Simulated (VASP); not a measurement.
# In2Au (Fm-3m) in VASP: relaxation of the atoms with r2SCAN

Aim: the relaxation of the atoms of In2Au with r2SCAN.

Everything below comes from runs of VASP 6.6.1. Logs are shortened: lines on timing, memory, paths and dates and some standing lists are left out, and cuts for length are marked.

## 1. The cell of the first run

Symmetry: Fm-3m, No. 225, cubic system. Conventional cell: a = 6.484 Å, b = 6.484 Å, c = 6.484 Å, α = 90.00°, β = 90.00°, γ = 90.00°. Within 3.7 Å of In (site symmetry -43m) lie 4 Au at 2.81 Å and 6 In at 3.24 Å. Within 3.7 Å of Au (site symmetry m-3m) lie 8 In at 2.81 Å.

## 2. Relaxation of the atoms, r2SCAN

The input, POSCAR:

```
In2Au
1.0
    0.0000000000      3.2418851400      3.2418851400
    3.2418851400      0.0000000000      3.2418851400
    3.2418851400      3.2418851400      0.0000000000
In Au
2 1
Direct
    0.2500000000      0.2500000000      0.2500000000
    0.7500000000      0.7500000000      0.7500000000
    0.0000000000      0.0000000000      0.0000000000
```

The input, INCAR.step1:

```
ALGO = Normal ; EDIFF = 1E-4
ENCUT = 520 ; GGA = PE
ISMEAR = -1 ; LASPH = T
LCHARG = F ; LREAL = F
LWAVE = T ; NELM = 100
PREC = Accurate ; SIGMA = 0.1
```

The input, INCAR.step2:

```
ALGO = Normal ; EDIFF = 1E-7
EDIFFG = -0.01 ; ENCUT = 520
IBRION = 2 ; ISIF = 2
ISMEAR = -1 ; ISTART = 1
LASPH = T ; LCHARG = F
LMIXTAU = T ; LREAL = F
LWAVE = F ; METAGGA = R2SCAN
NELM = 100 ; NSW = 50
PREC = Accurate ; SIGMA = 0.1
```

The input, KPOINTS:

```
k-points
0
Gamma
  9 9 9
```

Potentials or basis: VASP PAW PBE potentials, release 64 (In_d, Au).

Run with:

```sh
cat potpaw_PBE.64/In_d/POTCAR potpaw_PBE.64/Au/POTCAR > POTCAR
cp INCAR.step1 INCAR
mpirun -np 1 vasp_std > vasp.out
cp INCAR.step2 INCAR
mpirun -np 1 vasp_std > vasp.out
```

OUTCAR:

```text
EDIFF = 1E-7
   EDIFFG = -0.01
   ENCUT = 520
   IBRION = 2
   ISIF = 2
   ISMEAR = -1
   ISTART = 1
   LASPH = T
   LREAL = F
   METAGGA = R2SCAN
   NELM = 100
   NSW = 50
   PREC = Accurate

 ion  position               nearest neighbor table
   1  0.250  0.250  0.250-   3 2.81   3 2.81   3 2.81   3 2.81   2 3.24   2 3.24   2 3.24   2 3.24
                             2 3.24   2 3.24
   2  0.750  0.750  0.750-   3 2.81   3 2.81   3 2.81   3 2.81   1 3.24   1 3.24   1 3.24   1 3.24
                             1 3.24   1 3.24
   3  0.000  0.000  0.000-   2 2.81   2 2.81   2 2.81   1 2.81   2 2.81   1 2.81   1 2.81   1 2.81

  LATTYP: Found a face centered cubic cell.
 ALAT       =     6.4837702800

  Lattice vectors:

 A1 = (   0.0000000000,   3.2418851400,   3.2418851400)
 A2 = (   3.2418851400,   0.0000000000,   3.2418851400)
 A3 = (   3.2418851400,   3.2418851400,   0.0000000000)

Analysis of symmetry for initial positions (statically):
=====================================================================
 Subroutine PRICEL returns:
 Original cell was already a primitive cell.

 Routine SETGRP: Setting up the symmetry group for a
 face centered cubic supercell.

 Subroutine GETGRP returns: Found 48 space group operations
 (whereof 48 operations were pure point group operations)
 out of a pool of 48 trial point group operations.

The static configuration has the point symmetry O_h .

Analysis of symmetry for dynamics (positions and initial velocities):
=====================================================================
 Subroutine PRICEL returns:
 Original cell was already a primitive cell.

 Routine SETGRP: Setting up the symmetry group for a
 face centered cubic supercell.

 Subroutine GETGRP returns: Found 48 space group operations
 (whereof 48 operations were pure point group operations)
 out of a pool of 48 trial point group operations.

The dynamic configuration has the point symmetry O_h .

 Subroutine INISYM returns: Found 48 space group operations
 (whereof 48 operations are pure point group operations),
 and found     1 'primitive' translations

----------------------------------------------------------------------------------------

                                     Primitive cell

  volume of cell :      68.1433

  direct lattice vectors                    reciprocal lattice vectors
     0.000000000  3.241885140  3.241885140    -0.154231251  0.154231251  0.154231251
     3.241885140  0.000000000  3.241885140     0.154231251 -0.154231251  0.154231251
     3.241885140  3.241885140  0.000000000     0.154231251  0.154231251 -0.154231251

[... 88 lines left out ...]
   NSW    =     50    number of steps for IOM
   IBRION =      2    ionic relax: 0-MD 1-quasi-New 2-CG
   NFREE  =      1    steps in history (QN), initial steepest desc. (CG)
   ISIF   =      2    stress and relaxation
   ISYM   =      2    0-nonsym 1-usesym 2-fastsym
   POTIM  = 0.5000    time-step for ionic-motion
   TEBEG  =    0.0;   TEEND  =   0.0 temperature during run
   PSTRESS=    0.0 pullay stress
   NELECT =      37.0000    total number of electrons
   NUPDOWN=      -1.0000    fix difference up-down
   EMIN   =  10.00;   EMAX   =-10.00  energy-range for DOS
   EFERMI =   0.00;   METHOD = LEGACY
   ISMEAR =    -1;   SIGMA  =   0.10  broadening in eV -4-tet -1-fermi 0-gaus
   EFERMI_NEDOS =   21; number of points for ismear=-14 and -15
   IALGO  =     38    algorithm
   IMIX   =      4    mixing-type and parameters
     AMIX     =   0.40;   BMIX     =  1.00
     AMIX_MAG =   1.60;   BMIX_MAG =  1.00
  volume/ion in A,a.u.               =      22.71       153.28
  Fermi-wavevector in a.u.,A,eV,Ry     =   1.335573  2.523868 24.269480  1.783756
  Thomas-Fermi vector in A             =   2.464267
   LORBIT       =      0    0 simple, 1 ext, 2 COOP (PROOUT), +10 PAW based schemes
   METAGGA = R2SCAN    functional components
   LHFCALC =     F    Hartree Fock is set to
   AEXX    =    0.0000 exact exchange contribution
   IVDW    =     0    specifies the selected vdW correction
   LEPSILON=     F    determine dielectric tensor
   LRPA    =     F    only Hartree local field effects (RPA)
 conjugate gradient relaxation of ions
 non-spin polarized calculation
  energy-cutoff  :      520.00
  volume of cell :       68.14
 maximum number of plane-waves:      1854
 NGX is ok and might be reduce to    36
   NGX = 17   NGY = 17   NGZ = 17

 number of electron      36.9999986 magnetization

 Free energy of the ion-electron system (eV)
  ---------------------------------------------------
  ext. energy  EPLUGINS =         0.00000000
  ---------------------------------------------------
  free energy    TOTEN  =       -96.66502268 eV

  energy without entropy =      -96.63212521  energy(sigma->0) =      -96.64857395

 E-fermi :   8.2990     XC(G=0): -11.6649

 val. band max:        8.2829267157   @ k =   0.2222   0.2222   0.0000
 cond. band min:       8.3131700471   @ k =   0.4444   0.2222   0.1111
 fundamental gap:      0.0302433314
 Fermi energy:         8.2990013617

 k-point     1 :       0.0000    0.0000    0.0000
  band No.  band energies     occupation
      1      -7.3708      2.00000
      2      -7.3708      2.00000
      3      -7.2051      2.00000
      4      -7.2051      2.00000
      5      -7.2051      2.00000
      6      -6.9065      2.00000
[... 589 lines left out ...]
     21      10.8117      0.00000
     22      17.5036      0.00000

 [... further k-points ...]

------------------------ aborting loop because EDIFF is reached ----------------------------------------

  FORCE on cell =-STRESS in cart. coord.  units (eV):
  Direction    XX          YY          ZZ          XY          YZ          ZX
  --------------------------------------------------------------------------------------
  -------------------------------------------------------------------------------------
  Total        1.4330268      1.4330268      1.4330268      0.0000000     -0.0000000      0.0000000
  in kB       33.6931827     33.6931827     33.6931827      0.0000000     -0.0000000      0.0000000
  external PRESSURE =      33.6931827 kB  Pullay stress =       0.0000000 kB

 VOLUME and BASIS-vectors are now :
 -----------------------------------------------------------------------------
  energy-cutoff  :      520.00
  volume of cell :       68.14
      direct lattice vectors                 reciprocal lattice vectors
     0.000000000  3.241885140  3.241885140    -0.154231251  0.154231251  0.154231251
     3.241885140  0.000000000  3.241885140     0.154231251 -0.154231251  0.154231251
     3.241885140  3.241885140  0.000000000     0.154231251  0.154231251 -0.154231251

 POSITION                                       TOTAL-FORCE (eV/Angst)
 -----------------------------------------------------------------------------------
      1.62094      1.62094      1.62094        -0.000000     -0.000000      0.000000
      4.86283      4.86283      4.86283         0.000000      0.000000     -0.000000
      0.00000      0.00000      0.00000         0.000000     -0.000000     -0.000000
 -----------------------------------------------------------------------------------
    total drift:                                0.000000      0.000000      0.000000

  FREE ENERGIE OF THE ION-ELECTRON SYSTEM (eV)
  ---------------------------------------------------
  free  energy   TOTEN  =       -96.6650226811 eV

  energy  without entropy=      -96.6321252110  energy(sigma->0) =      -96.64857395

 reached required accuracy - stopping structural energy minimisation
```

OUTCAR.step1:

```text
EDIFF = 1E-4
   ENCUT = 520
   GGA = PE
   ISMEAR = -1
   LASPH = T
[... 826 lines left out ...]
      1.62094      1.62094      1.62094        -0.000000      0.000000     -0.000000
      4.86283      4.86283      4.86283         0.000000     -0.000000      0.000000
      0.00000      0.00000      0.00000         0.000000      0.000000      0.000000
 -----------------------------------------------------------------------------------
    total drift:                                0.000000      0.000000      0.000000

  FREE ENERGIE OF THE ION-ELECTRON SYSTEM (eV)
  ---------------------------------------------------
  free  energy   TOTEN  =        -8.9644956752 eV

  energy  without entropy=       -8.9317100005  energy(sigma->0) =       -8.94810284
```

It took 6.8 min on 1 thread of Oxide Virtual Turin-like, shared host; peak memory 0.21 GiB.

What came out:

```yaml
Free_energy: -96.6650 eV
Pressure_after_relaxing: 3.4 GPa
Band_gap_on_the_k_mesh: zero (an odd number of electrons rules out a gap without spin polarisation)
```

Final structure:
```xyz
3
Lattice="0.0000 3.2419 3.2419 3.2419 0.0000 3.2419 3.2419 3.2419 0.0000" Properties=species:S:1:pos:R:3 pbc="T T T"
In    1.6209    1.6209    1.6209
In    4.8628    4.8628    4.8628
Au    0.0000    0.0000    0.0000
```

Caveat: the relaxation stopped at its first step, so nothing moved; the PAW data sets were made with another functional, which shifts forces and pressure a little; spin-orbit coupling is left out, which moves the levels of the heavy elements.

The gap in the log of VASP goes by the Fermi energy; the results here count the filled bands.